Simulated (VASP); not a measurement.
# NaAsF6 (Fm-3m) in VASP: further runs

NaAsF6 is run at these levels: PBEsol; tasks: single point, relaxation of the atoms.

Program: VASP 6.6.1. These are calculated values, not measurements. Logs are shortened: lines on timing, memory, paths and dates and some standing lists are left out, and cuts for length are marked.

## (1) The cell of the first run

The structure is cubic, space group Fm-3m (No. 225). The conventional cell has a = 7.966 Å, b = 7.966 Å, c = 7.966 Å, α = 90.00°, β = 90.00°, γ = 90.00°. Na (site symmetry m-3m) has 6 F at 2.24 Å within 3.0 Å. Within 2.3 Å of As (site symmetry m-3m) lie 6 F at 1.74 Å. Within 2.3 Å of F (site symmetry 4mm) lie 1 As at 1.74 Å and 1 Na at 2.24 Å.

## (2) Single point, PBEsol

INCAR reads:

```
PREC = Accurate
ENCUT = 600
EDIFF = 1E-6
ISMEAR = 0
SIGMA = 0.01
LREAL = F
LASPH = T
NELM = 120
ALGO = Normal
ISIF = 2
LWAVE = F
LCHARG = T
GGA = PS
LELF = T
LVHAR = T
NBANDS = 37
GGA_COMPAT = F
```

KPOINTS reads:

```
Automatic mesh
0
Gamma
  3 3 3
```

POSCAR reads:

```
NaAsF6
1.0
    0.0000000000      3.9830490000      3.9830490000
    3.9830490000      0.0000000000      3.9830490000
    3.9830490000      3.9830490000      0.0000000000
Na As F
1 1 6
Direct
    0.5000000000      0.5000000000      0.5000000000
    0.0000000000      0.0000000000      0.0000000000
    0.7811765429      0.7811765429      0.2188234571
    0.2188234571      0.7811765429      0.2188234571
    0.7811765429      0.2188234571      0.2188234571
    0.2188234571      0.2188234571      0.7811765429
    0.7811765429      0.2188234571      0.7811765429
    0.2188234571      0.7811765429      0.7811765429
```

Potentials or basis: VASP PAW PBE potentials, release 64 (Na_pv, As, F).

Command:

```console
cat potpaw_PBE.64/Na_pv/POTCAR potpaw_PBE.64/As/POTCAR potpaw_PBE.64/F/POTCAR > POTCAR
mpirun -np 1 vasp_std > vasp.out
```

OUTCAR:

```text
PREC = Accurate
   ENCUT = 600
   EDIFF = 1E-6
   ISMEAR = 0
   LREAL = F
   LASPH = T
   NELM = 120
   ISIF = 2
   GGA = PS

 ion  position               nearest neighbor table
   1  0.500  0.500  0.500-   3 2.24   4 2.24   5 2.24   6 2.24   7 2.24   8 2.24
   2  0.000  0.000  0.000-   3 1.74   4 1.74   5 1.74   6 1.74   7 1.74   8 1.74
   3  0.781  0.781  0.219-   2 1.74   1 2.24
   4  0.219  0.781  0.219-   2 1.74   1 2.24
   5  0.781  0.219  0.219-   2 1.74   1 2.24
   6  0.219  0.219  0.781-   2 1.74   1 2.24
   7  0.781  0.219  0.781-   2 1.74   1 2.24
   8  0.219  0.781  0.781-   2 1.74   1 2.24

  LATTYP: Found a face centered cubic cell.
 ALAT       =     7.9660980000

  Lattice vectors:

 A1 = (   0.0000000000,   3.9830490000,   3.9830490000)
 A2 = (   3.9830490000,   0.0000000000,   3.9830490000)
 A3 = (   3.9830490000,   3.9830490000,   0.0000000000)

Analysis of symmetry for initial positions (statically):
=====================================================================
 Subroutine PRICEL returns:
 Original cell was already a primitive cell.

 Routine SETGRP: Setting up the symmetry group for a
 face centered cubic supercell.

 Subroutine GETGRP returns: Found 48 space group operations
 (whereof 48 operations were pure point group operations)
 out of a pool of 48 trial point group operations.

The static configuration has the point symmetry O_h .

Analysis of symmetry for dynamics (positions and initial velocities):
=====================================================================
 Subroutine PRICEL returns:
 Original cell was already a primitive cell.

 Routine SETGRP: Setting up the symmetry group for a
 face centered cubic supercell.

 Subroutine GETGRP returns: Found 48 space group operations
 (whereof 48 operations were pure point group operations)
 out of a pool of 48 trial point group operations.

The dynamic configuration has the point symmetry O_h .

 Subroutine INISYM returns: Found 48 space group operations
 (whereof 48 operations are pure point group operations),
 and found     1 'primitive' translations

----------------------------------------------------------------------------------------

                                     Primitive cell

  volume of cell :     126.3796

  direct lattice vectors                    reciprocal lattice vectors
     0.000000000  3.983049000  3.983049000    -0.125531973  0.125531973  0.125531973
     3.983049000  0.000000000  3.983049000     0.125531973 -0.125531973  0.125531973
     3.983049000  3.983049000  0.000000000     0.125531973  0.125531973 -0.125531973

  length of vectors
     5.632881915  5.632881915  5.632881915     0.217427755  0.217427755  0.217427755

  position of ions in fractional coordinates (direct lattice)
     0.500000000  0.500000000  0.500000000
     0.000000000  0.000000000  0.000000000
     0.781176543  0.781176543  0.218823457
     0.218823457  0.781176543  0.218823457
     0.781176543  0.218823457  0.218823457
     0.218823457  0.218823457  0.781176543
     0.781176543  0.218823457  0.781176543
     0.218823457  0.781176543  0.781176543

  ion indices of the primitive-cell ions
   primitive index   ion index
                 1           1
                 2           2
                 3           3
                 4           4
                 5           5
                 6           6
                 7           7
                 8           8

----------------------------------------------------------------------------------------

 KPOINTS: Automatic mesh

Automatic generation of k-mesh.
 Grid dimensions read from file:
 generate k-points for:    3    3    3

 Generating k-lattice:

  Cartesian coordinates                     Fractional coordinates (reciprocal lattice)
    -0.041843991  0.041843991  0.041843991     0.333333333  0.000000000  0.000000000
     0.041843991 -0.041843991  0.041843991     0.000000000  0.333333333  0.000000000
     0.041843991  0.041843991 -0.041843991     0.000000000  0.000000000  0.333333333

  Length of vectors
     0.072475918  0.072475918  0.072475918

  Shift w.r.t. Gamma in fractional coordinates (k-lattice)
     0.000000000  0.000000000  0.000000000

 Subroutine IBZKPT returns following result:
 ===========================================

 Found      4 irreducible k-points:

 Following reciprocal coordinates:
            Coordinates               Weight
  0.000000  0.000000  0.000000      1.000000
  0.333333  0.000000  0.000000      8.000000
  0.333333  0.333333  0.000000      6.000000
 -0.333333  0.333333  0.000000     12.000000
   k-points           NKPTS =      4   k-points in BZ     NKDIM =      4   number of bands    NBANDS=     37
   number of dos      NEDOS =    301   number of ions     NIONS =      8
   total plane-waves  NPLWV = 110592
   dimension x,y,z NGX =    48 NGY =   48 NGZ =   48
   dimension x,y,z NGXF=    96 NGYF=   96 NGZF=   96
   ions per type =               1   1   6
   NGX,Y,Z   is equivalent  to a cutoff of  14.17, 14.17, 14.17 a.u.
   NGXF,Y,Z  is equivalent  to a cutoff of  28.33, 28.33, 28.33 a.u.
 SYSTEM =  unknown system
   PREC   = accura    normal or accurate (medium, high low for compatibility)
   ISTART =      0    job   : 0-new  1-cont  2-samecut
   ICHARG =      2    charge: 1-file 2-atom 10-const
   ISPIN  =      1    spin polarized calculation?
   LNONCOLLINEAR =      F non collinear calculations
   LSORBIT =      F    spin-orbit coupling
   LASPH  =      T    aspherical Exc in radial PAW
   ENCUT  =  600.0 eV  44.10 Ry    6.64 a.u.  11.25 11.25 11.25*2*pi/ulx,y,z
   NELM   =    120;   NELMIN=  2; NELMDL= -5     # of ELM steps
   EDIFF  = 0.1E-05   stopping-criterion for ELM
   LREAL  =      F    real-space projection
   EDIFFG = 0.1E-04   stopping-criterion for IOM
   NSW    =      0    number of steps for IOM
   IBRION =     -1    ionic relax: 0-MD 1-quasi-New 2-CG
   NFREE  =      0    steps in history (QN), initial steepest desc. (CG)
   ISIF   =      2    stress and relaxation
   ISYM   =      2    0-nonsym 1-usesym 2-fastsym
   POTIM  = 0.5000    time-step for ionic-motion
   TEBEG  =    0.0;   TEEND  =   0.0 temperature during run
   PSTRESS=    0.0 pullay stress
   NELECT =      54.0000    total number of electrons
   NUPDOWN=      -1.0000    fix difference up-down
   EMIN   =  10.00;   EMAX   =-10.00  energy-range for DOS
   EFERMI =   0.00;   METHOD = LEGACY
   ISMEAR =     0;   SIGMA  =   0.01  broadening in eV -4-tet -1-fermi 0-gaus
   EFERMI_NEDOS =   21; number of points for ismear=-14 and -15
   IALGO  =     38    algorithm
   IMIX   =      4    mixing-type and parameters
     AMIX     =   0.40;   BMIX     =  1.00
     AMIX_MAG =   1.60;   BMIX_MAG =  1.00
  volume/ion in A,a.u.               =      15.80       106.61
  Fermi-wavevector in a.u.,A,eV,Ry     =   1.233049  2.330125 20.686441  1.520411
  Thomas-Fermi vector in A             =   2.367795
   LORBIT       =      0    0 simple, 1 ext, 2 COOP (PROOUT), +10 PAW based schemes
   GGA     = PS    functional components
   LHFCALC =     F    Hartree Fock is set to
   AEXX    =    0.0000 exact exchange contribution
   IVDW    =     0    specifies the selected vdW correction
   LEPSILON=     F    determine dielectric tensor
   LRPA    =     F    only Hartree local field effects (RPA)
 non-spin polarized calculation
 Gauss-broadening in eV      SIGMA  =   0.01
  energy-cutoff  :      600.00
  volume of cell :      126.38
 maximum number of plane-waves:      4279
 NGX is ok and might be reduce to    48
   NGX = 23   NGY = 23   NGZ = 23

 number of electron      54.0000007 magnetization

 Free energy of the ion-electron system (eV)
  ---------------------------------------------------
  ext. energy  EPLUGINS =         0.00000000
  ---------------------------------------------------
  free energy    TOTEN  =       -37.26936079 eV

  energy without entropy =      -37.26936079  energy(sigma->0) =      -37.26936079

 E-fermi :  -3.9807     XC(G=0):  -7.8248

 val. band max:       -4.0599802675   @ k =   0.0000   0.0000   0.0000
 cond. band min:       1.3564064462   @ k =   0.0000   0.0000   0.0000
 fundamental gap:      5.4163867137
 Fermi energy:        -3.9806837021

 k-point     1 :       0.0000    0.0000    0.0000
  band No.  band energies     occupation
      1     -26.4012      2.00000
      2     -24.8151      2.00000
      3     -24.8151      2.00000
      4     -24.8151      2.00000
      5     -23.9968      2.00000
      6     -23.9968      2.00000
[... 29 lines left out ...]
     36      11.0606      0.00000
     37      11.9051      0.00000

 k-point     2 :       0.3333    0.0000    0.0000
  band No.  band energies     occupation
      1     -26.3856      2.00000
      2     -24.8262      2.00000
      3     -24.7735      2.00000
      4     -24.7735      2.00000
      5     -24.0667      2.00000
      6     -24.0667      2.00000
[... 29 lines left out ...]
     36      10.9698      0.00000
     37      11.4359      0.00000

 k-point     3 :       0.3333    0.3333    0.0000
  band No.  band energies     occupation
      1     -26.3693      2.00000
      2     -24.8204      2.00000
      3     -24.8204      2.00000
      4     -24.7955      2.00000
      5     -24.0829      2.00000
      6     -23.9935      2.00000
[... 29 lines left out ...]
     36      10.6802      0.00000
     37      11.9395      0.00000

 k-point     4 :      -0.3333    0.3333    0.0000
  band No.  band energies     occupation
      1     -26.3639      2.00000
      2     -24.8259      2.00000
      3     -24.8114      2.00000
      4     -24.7766      2.00000
      5     -24.0647      2.00000
      6     -24.0574      2.00000
[... 29 lines left out ...]
     36      10.3828      0.00000
     37      12.1496      0.00000

------------------------ aborting loop because EDIFF is reached ----------------------------------------

  FORCE on cell =-STRESS in cart. coord.  units (eV):
  Direction    XX          YY          ZZ          XY          YZ          ZX
  --------------------------------------------------------------------------------------
  -------------------------------------------------------------------------------------
  Total        1.8020960      1.8020960      1.8020960      0.0000000      0.0000000     -0.0000000
  in kB       22.8460733     22.8460733     22.8460733      0.0000000      0.0000000     -0.0000000
  external PRESSURE =      22.8460733 kB  Pullay stress =       0.0000000 kB

 VOLUME and BASIS-vectors are now :
 -----------------------------------------------------------------------------
  energy-cutoff  :      600.00
  volume of cell :      126.38
      direct lattice vectors                 reciprocal lattice vectors
     0.000000000  3.983049000  3.983049000    -0.125531973  0.125531973  0.125531973
     3.983049000  0.000000000  3.983049000     0.125531973 -0.125531973  0.125531973
     3.983049000  3.983049000  0.000000000     0.125531973  0.125531973 -0.125531973

 POSITION                                       TOTAL-FORCE (eV/Angst)
 -----------------------------------------------------------------------------------
      3.98305      3.98305      3.98305         0.000000      0.000000     -0.000000
      0.00000      0.00000      0.00000         0.000000      0.000000      0.000000
      3.98305      3.98305      6.22293         0.000000      0.000000     -0.293339
      3.98305      1.74317      3.98305         0.000000      0.293339      0.000000
      1.74317      3.98305      3.98305         0.293339      0.000000      0.000000
      3.98305      3.98305      1.74317         0.000000      0.000000      0.293339
      3.98305      6.22293      3.98305         0.000000     -0.293339      0.000000
      6.22293      3.98305      3.98305        -0.293339      0.000000      0.000000
 -----------------------------------------------------------------------------------
    total drift:                                0.000000      0.000000      0.000000

  FREE ENERGIE OF THE ION-ELECTRON SYSTEM (eV)
  ---------------------------------------------------
  free  energy   TOTEN  =       -37.2693607856 eV

  energy  without entropy=      -37.2693607856  energy(sigma->0) =      -37.26936079
```

Wall time 58 s (1 thread of Intel Xeon 8481C, shared host); peak memory 0.31 GiB.

What came out:

| Item | Value |
| --- | --- |
| Free energy | -37.2694 eV |
| Pressure | 2.3 GPa |
| Largest force | 0.293 eV/Å |
| Band gap on the k mesh | 5.42 eV |

Forces on the atoms (eV/Å):
```
Na   0.000  0.000  0.000
As   0.000  0.000  0.000
F    0.000  0.000 -0.293
F    0.000  0.293  0.000
F    0.293  0.000  0.000
F    0.000  0.000  0.293
F    0.000 -0.293  0.000
F   -0.293  0.000  0.000
```

Caveat: the k points lie up to 0.46 Å⁻¹ apart; the PAW data sets were made with another functional, which shifts forces and pressure a little.

## (3) Relaxation of the atoms, PBEsol

INCAR reads:

```
SYSTEM = NaAsF6
PREC = Accurate ; ENCUT = 520
EDIFF = 1E-7 ; ISMEAR = 0
SIGMA = 0.01 ; LREAL = .False.
LASPH = .True. ; NELM = 120
ALGO = Normal ; ISIF = 2
LWAVE = .False. ; LCHARG = .False.
GGA = PS ; IBRION = 2
NSW = 80 ; EDIFFG = -0.005
GGA_COMPAT = .False. ; NELMIN = 4
```

KPOINTS reads:

```
Automatic mesh
0
Gamma
  3 3 3
  0 0 0
```

POSCAR reads:

```
NaAsF6
1.0
    0.0000000000      3.9830490000      3.9830490000
    3.9830490000      0.0000000000      3.9830490000
    3.9830490000      3.9830490000      0.0000000000
Na As F
1 1 6
Direct
    0.5000000000      0.5000000000      0.5000000000
    0.0000000000      0.0000000000      0.0000000000
    0.7816300000      0.7816300000      0.2183700000
    0.2183700000      0.7816300000      0.2183700000
    0.7816300000      0.2183700000      0.2183700000
    0.2183700000      0.2183700000      0.7816300000
    0.7816300000      0.2183700000      0.7816300000
    0.2183700000      0.7816300000      0.7816300000
```

Potentials or basis: VASP PAW PBE potentials, release 64 (Na_pv, As, F).

Command:

```console
cat potpaw_PBE.64/Na_pv/POTCAR potpaw_PBE.64/As/POTCAR potpaw_PBE.64/F/POTCAR > POTCAR
mpirun -np 1 vasp_std > vasp.out
```

Run time: 1.8 min. Hardware: 1 thread of Intel Xeon 8481C, shared host; peak memory 0.26 GiB.

The run converged. Its results:

| Item | Value |
| --- | --- |
| Free energy | -37.2604 eV |
| Energy gained by relaxing | 2.0 meV/atom |
| Ionic steps | 3 |
| Pressure after relaxing | 1.3 GPa |
| Band gap on the k mesh | 5.24 eV |

The path:
| step | energy change (eV) | largest force (eV/Å) | pressure (GPa) |
| --- | --- | --- | --- |
| 1 | 0.0000 | 0.4269 | 2.83 |
| 2 | -0.0098 | 0.2549 | 0.35 |
| 3 | -0.0160 | 0.0007 | 1.27 |

Final structure:
```
Na As F
1.0
     0.00000    3.98305    3.98305
     3.98305    0.00000    3.98305
     3.98305    3.98305    0.00000
Na As F
1 1 6
Direct
  0.50000 0.50000 0.50000
  0.00000 0.00000 0.00000
  0.78005 0.78005 0.21995
  0.21995 0.78005 0.21995
  0.78005 0.21995 0.21995
  0.21995 0.21995 0.78005
  0.78005 0.21995 0.78005
  0.21995 0.78005 0.78005
```

Levels at points of the mesh, in eV from the valence-band top:
```tsv
k point	band 25	band 26	band 27	band 28	band 29	band 30
(0.00, 0.00, 0.00)	0.00	0.00	0.00	5.24	9.56	11.46
```

Caveat: the k points lie up to 0.46 Å⁻¹ apart; the PAW data sets were made with another functional, which shifts forces and pressure a little.
